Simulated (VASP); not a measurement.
## LuN in VASP 6.6.1, single-point calculation

INCAR

```
NSW = 0
IBRION = -1
ENCUT = 520
EDIFF = 1E-6
LREAL = .FALSE.
ISIF = 2
PREC = Accurate
LASPH = .TRUE.
LWAVE = .FALSE.
LCHARG = .FALSE.
NBANDS = 14
NELM = 120
SIGMA = 0.02
ISMEAR = -1
GGA = PE
```

KPOINTS

```
KPOINTS created by Atomic Simulation Environment
0
Gamma
10 10 10
0 0 0
```

POSCAR

```
Lu N
 1.0000000000000000
    -0.0626576031250000    2.3689074902749998    2.3689074902756611
     2.3689074902749998   -0.0626576031250000    2.3689074902756611
     2.3062498870999999    2.3062498870999999   -0.0000000000486776
 Lu  N
   1   1
Cartesian
  0.0000000000000000  0.0000000000000000  0.0000000000000000
  2.3062498871249995  2.3062498871249995  2.3689074902513219
```

The recommended PBE PAW datasets give the neutral cell 14 valence electrons.

Command

```
mpirun -np 1 vasp_std
```

**Question.** How does this run end, and what does it give?

**Answer.** It converged. Results: gap between bands v and c on the k mesh 0.05 eV; least direct gap on the k mesh 0.56 eV; pressure 1.8 GPa. Band v is the last that the valence electrons fill when counted band by band, and c is the next.

OSZICAR

```
N       E                     dE             d eps       ncg     rms          rms(c)
DAV:   1     0.430923090903E+02    0.43092E+02   -0.66224E+03  7044   0.119E+03
DAV:   2    -0.162858274409E+02   -0.59378E+02   -0.55077E+02  8038   0.441E+02
DAV:   3    -0.187466995636E+02   -0.24609E+01   -0.24493E+01  6864   0.753E+01
DAV:   4    -0.187584065845E+02   -0.11707E-01   -0.11701E-01  6782   0.302E+00
DAV:   5    -0.187585220620E+02   -0.11548E-03   -0.11548E-03  6448   0.247E-01    0.278E+01
DAV:   6    -0.165761595469E+02    0.21824E+01   -0.94886E+00  7694   0.315E+01    0.237E+01
DAV:   7    -0.165125905800E+02    0.63569E-01   -0.55644E-01  7214   0.789E+00    0.155E+01
DAV:   8    -0.165169297318E+02   -0.43392E-02   -0.54029E-02  7410   0.388E+00    0.311E+00
DAV:   9    -0.165156256733E+02    0.13041E-02   -0.25525E-03  7530   0.644E-01    0.353E-01
DAV:  10    -0.165157400935E+02   -0.11442E-03   -0.27100E-04  7734   0.214E-01    0.956E-02
DAV:  11    -0.165157375348E+02    0.25587E-05   -0.20534E-05  6144   0.493E-02    0.251E-02
DAV:  12    -0.165157378925E+02   -0.35769E-06   -0.35186E-06  7288   0.197E-02
   1 F= -.16515738E+02 E0= -.16515706E+02  d E =-.638707E-04
```

On sound settings PBE gives a gap of 0.05 eV on its mesh and a pressure of 1.8 GPa for the intended cell.

The VASP run behind this (2 atoms in its input) took 51 s on one MPI rank of Intel Xeon Platinum 8488C. The host was shared with other jobs, which can slow a run.
